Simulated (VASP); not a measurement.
## NiTe2 under strain

Aim: follow the pressure of NiTe2 through compression, expansion and shear. All runs use r2SCAN. Left out of this account: 1 further run (fields: a reference on another mesh). The start is a cell from a database of measured crystal structures.

Calculated with VASP 6.6.1; r2SCAN, spin-polarised from a ferromagnetic start (one magnetic atom a cell); plane waves and PAW (Ni, Te).

Report form: the programs' logs are mostly left out.

The database entry behind the starting cell is an old determination (1938), so it need not match the best structure at ambient conditions.

### Step 1. Starting point

Symmetry: P-3m1, No. 164, trigonal system. Conventional cell: a = 3.869 Å, b = 3.869 Å, c = 5.308 Å, α = 90.00°, β = 90.00°, γ = 120.00°. Nearest to Ni lie 6 Te at 2.60 Å. Nearest to Te lie 3 Ni at 2.60 Å. Farther neighbours and most contacts between anions are not listed.

### Step 2. Bands, cell as listed

The mesh alone shows little of the dispersion and can miss band extrema, so KPOINTS_OPT adds a path through the symmetry points after the self-consistent cycle. r2SCAN adds the kinetic-energy density, costs more than a GGA and is run with LASPH.

The input, INCAR:

```
SYSTEM = NiTe2
PREC = Accurate
ENCUT = 400
EDIFF = 1E-06
NELM = 100
ISMEAR = -1
SIGMA = 0.05
LREAL = .FALSE.
ALGO = Normal
METAGGA = R2SCAN
LASPH = .TRUE.
NBANDS = 26
ISPIN = 2
MAGMOM = 1 0 0
LMAXMIX = 4
LORBIT = 11
LWAVE = .FALSE.
LCHARG = .FALSE.
KPAR = 4
```

The input, POSCAR:

```
NiTe2
1.0
    3.8690000000      0.0000000000      0.0000000000
   -1.9345000000      3.3506522872      0.0000000000
    0.0000000000      0.0000000000      5.3080000000
Ni Te
1 2
Direct
    0.0000000000      0.0000000000      0.0000000000
    0.3333333333      0.6666666667      0.2500000000
    0.6666666667      0.3333333333      0.7500000000
```

The input, KPOINTS:

```
Automatic mesh
0
Gamma
9 9 6
0 0 0
```

The input, KPOINTS_OPT:

```
Line mode
16
Line-mode
Reciprocal
  0.00000000   0.00000000   0.00000000 GAMMA
  0.50000000   0.00000000   0.00000000 M

  0.50000000   0.00000000   0.00000000 M
  0.33333333   0.33333333   0.00000000 K

  0.33333333   0.33333333   0.00000000 K
  0.00000000   0.00000000   0.00000000 GAMMA

  0.00000000   0.00000000   0.00000000 GAMMA
  0.00000000   0.00000000   0.50000000 A

  0.00000000   0.00000000   0.50000000 A
  0.50000000   0.00000000   0.50000000 L

  0.50000000   0.00000000   0.50000000 L
  0.33333333   0.33333333   0.50000000 H

  0.33333333   0.33333333   0.50000000 H
  0.00000000   0.00000000   0.50000000 A

  0.50000000   0.00000000   0.50000000 L
  0.50000000   0.00000000   0.00000000 M

  0.33333333   0.33333333   0.00000000 K
  0.33333333   0.33333333   0.50000000 H
```

PAW data sets: Ni and Te (PBE family, release 64).

Command:

```bash
> mpirun -np 4 vasp_std
```

It took 9.4 min on 4 MPI ranks of AMD EPYC 7R43, shared host; peak memory 1.3 GiB; 36 min of CPU time.

The moments of the start collapse, so the state is non-magnetic; other starts or orders were not tried. The k-mesh is coarse for a metal. Spin-orbit coupling is off here; with elements this heavy it splits and shifts levels by tenths of an eV or more. The PAW data sets were made with PBE, which is usual practice but a small mismatch for other functionals.

Numbers from this step:

```yaml
scf_cycles: 20
electrons: 22
bands: 26
irreducible_k_points: 62
symmetry_operations: 12
free_energy_toten: -63.4635 eV
energy_at_zero_smearing: -63.4564 eV
fermi_energy: 7.936 eV
pressure: -0.8343 GPa
moment_of_the_cell_from_the_last_line_of_the_log: 0 μB
metallic: yes
```

Spin moment in the PAW sphere by atom:

```
atom  spin moment in the PAW sphere (μB)
 Ni1                              0.0010
 Te2                              0.0000
 Te3                              0.0000
```

Both spin channels agree. The electronic bands at the labelled points (eV, zero at the Fermi level; # counts the bands kept):

```
          point     #6     #7     #8     #9    #10    #11   #12   #13
              Γ  -1.93   0.19   0.19   0.87   0.87   2.34  4.05  5.98
0.47 of the way  -2.25  -1.77  -1.31  -0.48   1.54   1.79  4.39  6.99
              M  -3.09  -2.24  -2.19  -1.92  -0.05   1.98  3.52  6.20
0.47 of the way  -2.69  -2.22  -2.13  -1.47  -0.20   0.81  3.98  5.08
              K  -2.32  -2.23  -1.66  -1.66  -0.41  -0.41  3.33  7.78
0.47 of the way  -2.27  -2.11  -1.89   0.04   0.44   1.27  4.70  6.09
              Γ  -1.93   0.19   0.19   0.87   0.87   2.34  4.05  5.98
0.47 of the way  -1.92  -0.13  -0.13   1.09   1.26   1.26  4.37  6.16
              A  -1.87  -0.89  -0.39  -0.39   1.62   1.62  5.06  5.64
0.47 of the way  -2.14  -1.13  -0.90  -0.73   0.55   0.74  4.35  5.75
              L  -2.22  -2.21  -2.17  -0.49   0.37   1.12  4.62  5.32
0.47 of the way  -2.31  -2.23  -1.97  -1.65   1.39   1.79  5.44  6.40
              H  -2.59  -2.27  -1.99  -1.99   2.09   2.09  7.17  7.17
0.47 of the way  -2.19  -1.58  -1.49  -1.30   0.64   1.31  5.51  6.32
              A  -1.87  -0.89  -0.39  -0.39   1.62   1.62  5.06  5.64
      jump to L  -2.22  -2.21  -2.17  -0.49   0.37   1.12  4.62  5.32
0.53 of the way  -2.46  -2.24  -2.18  -1.50   0.79   1.21  3.67  4.76
              M  -3.09  -2.24  -2.19  -1.92  -0.05   1.98  3.52  6.20
      jump to K  -2.32  -2.23  -1.66  -1.66  -0.41  -0.41  3.33  7.78
0.53 of the way  -2.79  -2.27  -1.88  -1.88   0.87   0.87  4.98  8.06
              H  -2.59  -2.27  -1.99  -1.99   2.09   2.09  7.17  7.17
```

Of the projections kept (Ni, Te), the largest for each band there; the rest of the weight can lie on other orbitals:

```
point       #6       #7       #8       #9      #10      #11      #12      #13
    Γ  Ni 0.96  Te 0.85  Te 0.85  Ni 0.50  Ni 0.50  Te 0.98  Te 0.76  Ni 0.57
    M  Te 0.83  Ni 1.00  Ni 0.99  Ni 0.87  Ni 0.70  Te 0.62  Ni 0.60  Te 0.61
    K  Ni 0.99  Te 0.78  Ni 0.82  Ni 0.82  Ni 0.76  Ni 0.76  Ni 0.60  Te 0.74
    Γ  Ni 0.96  Te 0.85  Te 0.85  Ni 0.50  Ni 0.50  Te 0.98  Te 0.76  Ni 0.57
    A  Te 0.95  Ni 0.60  Te 0.90  Te 0.90  Te 0.54  Te 0.54  Te 0.61  Ni 0.52
    L  Ni 0.97  Te 0.79  Ni 0.98  Te 0.87  Ni 0.55  Ni 0.54  Te 0.52  Te 0.94
```

Force by atom:

```
atom  x (eV/Å)  y (eV/Å)  z (eV/Å)   size
 Ni1     0.000     0.000     0.000  0.000
 Te2     0.000     0.000    -0.287  0.287
 Te3     0.000     0.000     0.287  0.287
```

There is no gap at this level.

### Step 3. Bands, volume times 1.04

The cell is expanded evenly, with fractional positions held.

INCAR is that of step 2.

The input, POSCAR:

```
NiTe2
1.0
    3.9199137334      0.0000000000      0.0000000000
   -1.9599568667      3.3947448737      0.0000000000
    0.0000000000      0.0000000000      5.3778501155
Ni Te
1 2
Direct
    0.0000000000      0.0000000000      0.0000000000
    0.3333333333      0.6666666667      0.2500000000
    0.6666666667      0.3333333333      0.7500000000
```

KPOINTS is that of step 2.

KPOINTS_OPT is that of step 2.

Command:

```bash
> mpirun -np 4 vasp_std
```

The job ended after 11 min (4 MPI ranks; peak memory 1.3 GiB).

Numbers from this step:

```yaml
scf_cycles: 25
free_energy_toten: -63.4269 eV
energy_at_zero_smearing: -63.4194 eV
fermi_energy: 7.380 eV
pressure: -3.640 GPa
```

Both spin channels agree. Electronic bands along the path, in eV, zero at the Fermi level; # counts the bands kept:

```
          point     #6     #7     #8     #9    #10    #11   #12   #13
              Γ  -1.82   0.17   0.17   0.83   0.83   2.18  4.08  5.72
0.47 of the way  -2.12  -1.67  -1.24  -0.48   1.47   1.68  4.41  6.86
              M  -2.93  -2.12  -2.06  -1.83  -0.01   1.86  3.55  6.14
0.47 of the way  -2.55  -2.10  -2.01  -1.41  -0.16   0.77  3.97  5.15
              K  -2.18  -2.10  -1.57  -1.57  -0.38  -0.38  3.37  7.67
0.47 of the way  -2.14  -1.99  -1.79   0.03   0.41   1.22  4.67  6.11
              Γ  -1.82   0.17   0.17   0.83   0.83   2.18  4.08  5.72
0.47 of the way  -1.82  -0.14  -0.14   0.97   1.20   1.20  4.40  6.10
              A  -1.81  -0.93  -0.39  -0.39   1.53   1.53  5.05  5.67
0.47 of the way  -2.03  -1.07  -0.87  -0.70   0.50   0.72  4.33  5.78
              L  -2.10  -2.09  -2.04  -0.48   0.38   1.05  4.53  5.35
0.47 of the way  -2.18  -2.10  -1.86  -1.56   1.32   1.68  5.32  6.38
              H  -2.46  -2.13  -1.88  -1.88   1.98   1.98  7.09  7.09
0.47 of the way  -2.07  -1.50  -1.40  -1.21   0.60   1.25  5.38  6.29
              A  -1.81  -0.93  -0.39  -0.39   1.53   1.53  5.05  5.67
      jump to L  -2.10  -2.09  -2.04  -0.48   0.38   1.05  4.53  5.35
0.47 of the way  -2.24  -2.11  -2.06  -1.32   0.92   1.01  3.68  4.79
              M  -2.93  -2.12  -2.06  -1.83  -0.01   1.86  3.55  6.14
      jump to K  -2.18  -2.10  -1.57  -1.57  -0.38  -0.38  3.37  7.67
0.53 of the way  -2.64  -2.14  -1.78  -1.78   0.84   0.84  4.96  7.94
              H  -2.46  -2.13  -1.88  -1.88   1.98   1.98  7.09  7.09
```

Of the projections kept (Ni, Te), the largest for each band there; the rest of the weight can lie on other orbitals:

```
point       #6       #7       #8       #9      #10      #11      #12      #13
    Γ  Ni 0.97  Te 0.86  Te 0.86  Ni 0.51  Ni 0.51  Te 0.98  Te 0.75  Ni 0.56
    M  Te 0.84  Ni 1.00  Ni 0.99  Ni 0.88  Ni 0.69  Te 0.62  Ni 0.60  Te 0.62
    K  Ni 0.99  Te 0.79  Ni 0.82  Ni 0.82  Ni 0.76  Ni 0.76  Ni 0.61  Te 0.74
    Γ  Ni 0.97  Te 0.86  Te 0.86  Ni 0.51  Ni 0.51  Te 0.98  Te 0.75  Ni 0.56
    A  Te 0.96  Ni 0.63  Te 0.90  Te 0.90  Te 0.54  Te 0.54  Te 0.59  Ni 0.53
    L  Te 0.80  Ni 0.97  Ni 0.98  Te 0.88  Ni 0.55  Ni 0.55  Te 0.52  Te 0.93
```

Force by atom:

```
atom  x (eV/Å)  y (eV/Å)  z (eV/Å)   size
 Ni1     0.000     0.000     0.000  0.000
 Te2     0.000     0.000    -0.506  0.506
 Te3     0.000     0.000     0.506  0.506
```

 The pressure is -3.64 GPa.

Between step 2 and this run (cell volume +4.0 %) the value for the pressure moves from -0.834 GPa to -3.64 GPa.

### Step 4. Bands, volume times 1.08

INCAR is that of step 3.

The input, POSCAR:

```
NiTe2
1.0
    3.9695381626      0.0000000000      0.0000000000
   -1.9847690813      3.4377208901      0.0000000000
    0.0000000000      0.0000000000      5.4459313950
Ni Te
1 2
Direct
    0.0000000000      0.0000000000      0.0000000000
    0.3333333333      0.6666666667      0.2500000000
    0.6666666667      0.3333333333      0.7500000000
```

KPOINTS is that of step 3.

KPOINTS_OPT is that of step 3.

Command:

```bash
> mpirun -np 4 vasp_std
```

The job ended after 7.2 min (4 MPI ranks; peak memory 1.3 GiB; 27 min of CPU time).

The cell holds one magnetic atom, so no antiferromagnetic order fits into it.

This step gave:

| Item | Value |
| --- | --- |
| SCF cycles | 17 |
| free energy (TOTEN) | -63.3475 eV |
| energy at zero smearing | -63.3398 eV |
| Fermi energy | 6.854 eV |
| pressure | -5.828 GPa |
| moment of the cell, from the last line of the log | 0.1111 μB |

Spin moment in the PAW sphere by atom:

```
atom  spin moment in the PAW sphere (μB)
 Ni1                               0.128
 Te2                              -0.008
 Te3                              -0.008
```

Spin up. The electronic bands at the labelled points (eV, zero at the Fermi level; # counts the bands kept):

```
          point     #6     #7     #8     #9    #10    #11   #12   #13
              Γ  -1.76   0.17   0.17   0.74   0.74   2.06  4.12  5.47
0.47 of the way  -2.04  -1.62  -1.19  -0.52   1.39   1.55  4.43  6.74
              M  -2.78  -2.04  -1.99  -1.81  -0.05   1.72  3.57  6.10
0.53 of the way  -2.35  -2.03  -1.91  -1.34  -0.25   0.47  3.87  5.43
              K  -2.09  -1.97  -1.51  -1.51  -0.46  -0.46  3.42  7.58
0.53 of the way  -2.04  -1.75  -1.66   0.25   0.50   1.36  4.86  5.98
              Γ  -1.76   0.17   0.17   0.74   0.74   2.06  4.12  5.47
0.47 of the way  -1.75  -0.13  -0.13   0.87   1.09   1.09  4.43  5.90
              A  -1.75  -0.96  -0.37  -0.37   1.39   1.39  5.06  5.71
0.47 of the way  -1.97  -1.09  -0.83  -0.66   0.43   0.65  4.31  5.81
              L  -2.04  -1.98  -1.97  -0.45   0.32   0.93  4.43  5.39
0.53 of the way  -2.16  -2.03  -1.79  -1.63   1.36   1.63  5.43  6.56
              H  -2.45  -2.05  -1.82  -1.82   1.84   1.84  6.93  7.03
0.47 of the way  -2.00  -1.47  -1.37  -1.17   0.53   1.16  5.25  6.27
              A  -1.75  -0.96  -0.37  -0.37   1.39   1.39  5.06  5.71
      jump to L  -2.04  -1.98  -1.97  -0.45   0.32   0.93  4.43  5.39
0.53 of the way  -2.21  -2.04  -1.99  -1.45   0.71   1.07  3.64  4.84
              M  -2.78  -2.04  -1.99  -1.81  -0.05   1.72  3.57  6.10
      jump to K  -2.09  -1.97  -1.51  -1.51  -0.46  -0.46  3.42  7.58
0.53 of the way  -2.60  -2.05  -1.73  -1.73   0.76   0.76  4.92  7.84
              H  -2.45  -2.05  -1.82  -1.82   1.84   1.84  6.93  7.03
```

Of the projections kept (Ni, Te), the largest for each band there; the rest of the weight can lie on other orbitals:

```
point       #6       #7       #8       #9      #10      #11      #12      #13
    Γ  Ni 0.97  Te 0.87  Te 0.87  Ni 0.50  Ni 0.50  Te 0.98  Te 0.73  Ni 0.56
    M  Te 0.85  Ni 1.00  Ni 0.99  Ni 0.90  Ni 0.67  Te 0.63  Ni 0.61  Te 0.62
    K  Ni 0.99  Te 0.80  Ni 0.82  Ni 0.82  Ni 0.75  Ni 0.75  Ni 0.61  Te 0.74
    Γ  Ni 0.97  Te 0.87  Te 0.87  Ni 0.50  Ni 0.50  Te 0.98  Te 0.73  Ni 0.56
    A  Te 0.96  Ni 0.65  Te 0.91  Te 0.91  Te 0.55  Te 0.55  Te 0.58  Ni 0.54
    L  Ni 0.97  Te 0.81  Ni 0.99  Te 0.88  Ni 0.54  Ni 0.53  Te 0.51  Te 0.92
```

Spin down. Electronic bands along the path, in eV, zero at the Fermi level; # counts the bands kept:

```
          point     #6     #7     #8     #9    #10    #11   #12   #13
              Γ  -1.69   0.15   0.15   0.87   0.87   2.03  4.12  5.49
0.47 of the way  -1.96  -1.55  -1.14  -0.42   1.44   1.64  4.45  6.74
              M  -2.76  -1.96  -1.91  -1.67   0.11   1.83  3.59  6.11
0.53 of the way  -2.29  -1.94  -1.82  -1.27  -0.07   0.61  3.89  5.44
              K  -2.02  -1.99  -1.46  -1.46  -0.23  -0.23  3.43  7.59
0.53 of the way  -1.97  -1.69  -1.59   0.26   0.65   1.44  4.87  5.98
              Γ  -1.69   0.15   0.15   0.87   0.87   2.03  4.12  5.49
0.47 of the way  -1.69  -0.13  -0.13   0.85   1.21   1.21  4.43  5.91
              A  -1.76  -0.93  -0.38  -0.38   1.52   1.52  5.05  5.70
0.47 of the way  -1.89  -0.94  -0.82  -0.67   0.52   0.79  4.33  5.82
              L  -1.96  -1.90  -1.89  -0.47   0.47   1.05  4.45  5.40
0.53 of the way  -2.02  -1.93  -1.72  -1.54   1.43   1.72  5.44  6.56
              H  -2.21  -1.98  -1.74  -1.74   1.92   1.92  6.96  7.04
0.47 of the way  -1.92  -1.39  -1.26  -1.08   0.62   1.24  5.27  6.27
              A  -1.76  -0.93  -0.38  -0.38   1.52   1.52  5.05  5.70
      jump to L  -1.96  -1.90  -1.89  -0.47   0.47   1.05  4.45  5.40
0.53 of the way  -2.15  -1.95  -1.90  -1.33   0.81   1.19  3.66  4.85
              M  -2.76  -1.96  -1.91  -1.67   0.11   1.83  3.59  6.11
      jump to K  -2.02  -1.99  -1.46  -1.46  -0.23  -0.23  3.43  7.59
0.53 of the way  -2.42  -1.98  -1.64  -1.64   0.87   0.87  4.94  7.86
              H  -2.21  -1.98  -1.74  -1.74   1.92   1.92  6.96  7.04
```

Of the projections kept (Ni, Te), the largest for each band there; the rest of the weight can lie on other orbitals:

```
point       #6       #7       #8       #9      #10      #11      #12      #13
    Γ  Ni 0.97  Te 0.87  Te 0.87  Ni 0.53  Ni 0.53  Te 0.98  Te 0.73  Ni 0.56
    M  Ni 0.81  Ni 1.00  Ni 0.99  Ni 0.88  Ni 0.71  Te 0.60  Ni 0.61  Te 0.62
    K  Ni 0.99  Te 0.80  Ni 0.83  Ni 0.83  Ni 0.78  Ni 0.78  Ni 0.61  Te 0.74
    Γ  Ni 0.97  Te 0.87  Te 0.87  Ni 0.53  Ni 0.53  Te 0.98  Te 0.73  Ni 0.56
    A  Te 0.96  Ni 0.67  Te 0.91  Te 0.91  Te 0.52  Te 0.52  Te 0.58  Ni 0.53
    L  Ni 1.00  Ni 0.99  Ni 0.96  Te 0.88  Ni 0.58  Ni 0.56  Te 0.51  Te 0.92
```

Force by atom:

```
atom  x (eV/Å)  y (eV/Å)  z (eV/Å)   size
 Ni1     0.000     0.000     0.000  0.000
 Te2     0.000     0.000    -0.686  0.686
 Te3     0.000     0.000     0.686  0.686
```

 The pressure is -5.83 GPa.

### Step 5. Bands, sheared, principal strains -1.7, -0.3, +2.1 %

The cell is sheared at fixed volume, which lowers its symmetry.

INCAR is that of step 4.

The input, POSCAR:

```
NiTe2
1.0
    3.8327520000     -0.0576060000     -0.0155870000
   -1.9662640000      3.4226740000      0.0130900000
   -0.0213840000      0.0083910000      5.2912350000
Ni Te
1 2
Direct
    0.0000000000      0.0000000000      0.0000000000
    0.3333333333      0.6666666667      0.2500000000
    0.6666666667      0.3333333333      0.7500000000
```

KPOINTS is that of step 4.

The input, KPOINTS_OPT:

```
Line mode
16
Line-mode
Reciprocal
  0.00000000   0.50000000   0.00000000 X
  0.00000000   0.00000000   0.00000000 GAMMA

  0.00000000   0.00000000   0.00000000 GAMMA
  0.00000000   0.00000000   0.50000000 Y

  0.00000000   0.50000000   0.50000000 L
  0.00000000   0.00000000   0.00000000 GAMMA

  0.00000000   0.00000000   0.00000000 GAMMA
  0.50000000  -0.50000000  -0.50000000 Z

  0.50000000   0.00000000  -0.50000000 N
  0.00000000   0.00000000   0.00000000 GAMMA

  0.00000000   0.00000000   0.00000000 GAMMA
  0.50000000  -0.50000000   0.00000000 M

  0.50000000   0.00000000   0.00000000 R
  0.00000000   0.00000000   0.00000000 GAMMA
```

Command:

```bash
> mpirun -np 4 vasp_std
```

The job ended after 19 min (4 MPI ranks; peak memory 3 GiB; 76 min of CPU time).

The path and its labels are those of the sheared lattice, so a letter need not mean the same point as in the unstrained cell.

Numbers from this step:

```yaml
scf_cycles: 20
irreducible_k_points: 244
symmetry_operations: 2
free_energy_toten: -63.4495 eV
energy_at_zero_smearing: -63.4425 eV
fermi_energy: 7.934 eV
pressure: -0.8310 GPa
```

Spin moment in the PAW sphere by atom:

```
atom  spin moment in the PAW sphere (μB)
 Ni1                              0.0010
 Te2                              0.0000
 Te3                              0.0000
```

Both spin channels agree. The electronic bands at the labelled points (eV, zero at the Fermi level; # counts the bands kept):

```
          point     #6     #7     #8     #9    #10   #11   #12   #13
              X  -2.94  -2.23  -2.18  -1.90  -0.07  2.08  3.64  6.34
0.53 of the way  -2.28  -1.75  -1.26  -0.48   1.48  1.85  4.44  6.95
              Γ  -1.91   0.05   0.30   0.78   0.90  2.35  4.01  5.95
0.47 of the way  -1.91  -0.27  -0.03   1.11   1.17  1.30  4.33  5.92
              Y  -1.86  -0.87  -0.54  -0.26   1.54  1.66  4.98  5.41
      jump to L  -2.21  -2.17  -2.07  -0.40   0.45  1.16  4.70  5.41
0.53 of the way  -2.24  -1.47  -0.83  -0.12   0.84  1.03  4.11  6.36
              Γ  -1.91   0.05   0.30   0.78   0.90  2.35  4.01  5.95
0.47 of the way  -2.13  -1.71  -1.50  -1.29   1.68  1.92  5.16  5.73
              Z  -2.20  -2.18  -2.12  -0.48   0.41  1.17  4.73  5.36
      jump to N  -2.25  -2.20  -2.11  -0.53   0.22  1.02  4.54  5.27
0.47 of the way  -2.16  -1.50  -1.22  -0.32   0.64  0.71  3.69  6.07
              Γ  -1.91   0.05   0.30   0.78   0.90  2.35  4.01  5.95
0.53 of the way  -2.33  -1.83  -1.47  -0.82   1.28  1.88  4.22  6.90
              M  -2.97  -2.24  -2.19  -1.91  -0.04  2.04  3.60  6.29
      jump to R  -3.22  -2.25  -2.18  -1.90  -0.02  1.84  3.29  5.90
0.53 of the way  -2.17  -1.78  -1.43  -0.46   1.58  1.69  4.30  6.84
              Γ  -1.91   0.05   0.30   0.78   0.90  2.35  4.01  5.95
```

Of the projections kept (Ni, Te), the largest for each band there; the rest of the weight can lie on other orbitals:

```
point       #6       #7       #8       #9      #10      #11      #12      #13
    X  Te 0.83  Ni 1.00  Ni 0.99  Ni 0.87  Ni 0.70  Te 0.64  Ni 0.59  Te 0.63
    Γ  Ni 0.96  Te 0.85  Te 0.85  Ni 0.52  Te 0.51  Te 0.99  Te 0.76  Ni 0.57
    Y  Te 0.95  Ni 0.60  Te 0.90  Te 0.90  Te 0.53  Te 0.55  Te 0.58  Ni 0.51
    L  Ni 0.96  Ni 0.99  Te 0.79  Te 0.87  Ni 0.53  Ni 0.52  Te 0.51  Te 0.94
    Γ  Ni 0.96  Te 0.85  Te 0.85  Ni 0.52  Te 0.51  Te 0.99  Te 0.76  Ni 0.57
    Z  Ni 0.97  Ni 0.98  Te 0.79  Te 0.87  Ni 0.53  Ni 0.53  Te 0.53  Te 0.94
```

Force by atom:

```
atom  x (eV/Å)  y (eV/Å)  z (eV/Å)   size
 Ni1     0.000     0.000     0.000  0.000
 Te2    -0.021    -0.047    -0.262  0.267
 Te3     0.021     0.047     0.262  0.267
```

 The pressure is -0.83 GPa, and the symmetry operations fall from 12 to 2.

[end of part 1 of 2]

[Lines on the potential files, build, host, timing and source positions are cut from VASP's logs without a mark.]

[Logs are printed without paths, hosts, clocks, repeated set-up lines and the standing remarks that a program may print on its own settings, such as how far it seeks lower states.]

[Hosts, paths, dates, database ids (printed as entryN), source tags and the programs' standing remarks are cut or masked in the printed files.]

[A measured line is paired with the nearest computed mode of its activity, which favours agreement.]

[In band tables of VASP the shares of atoms and orbitals are scaled to a sum of 1 inside the atoms' spheres.]
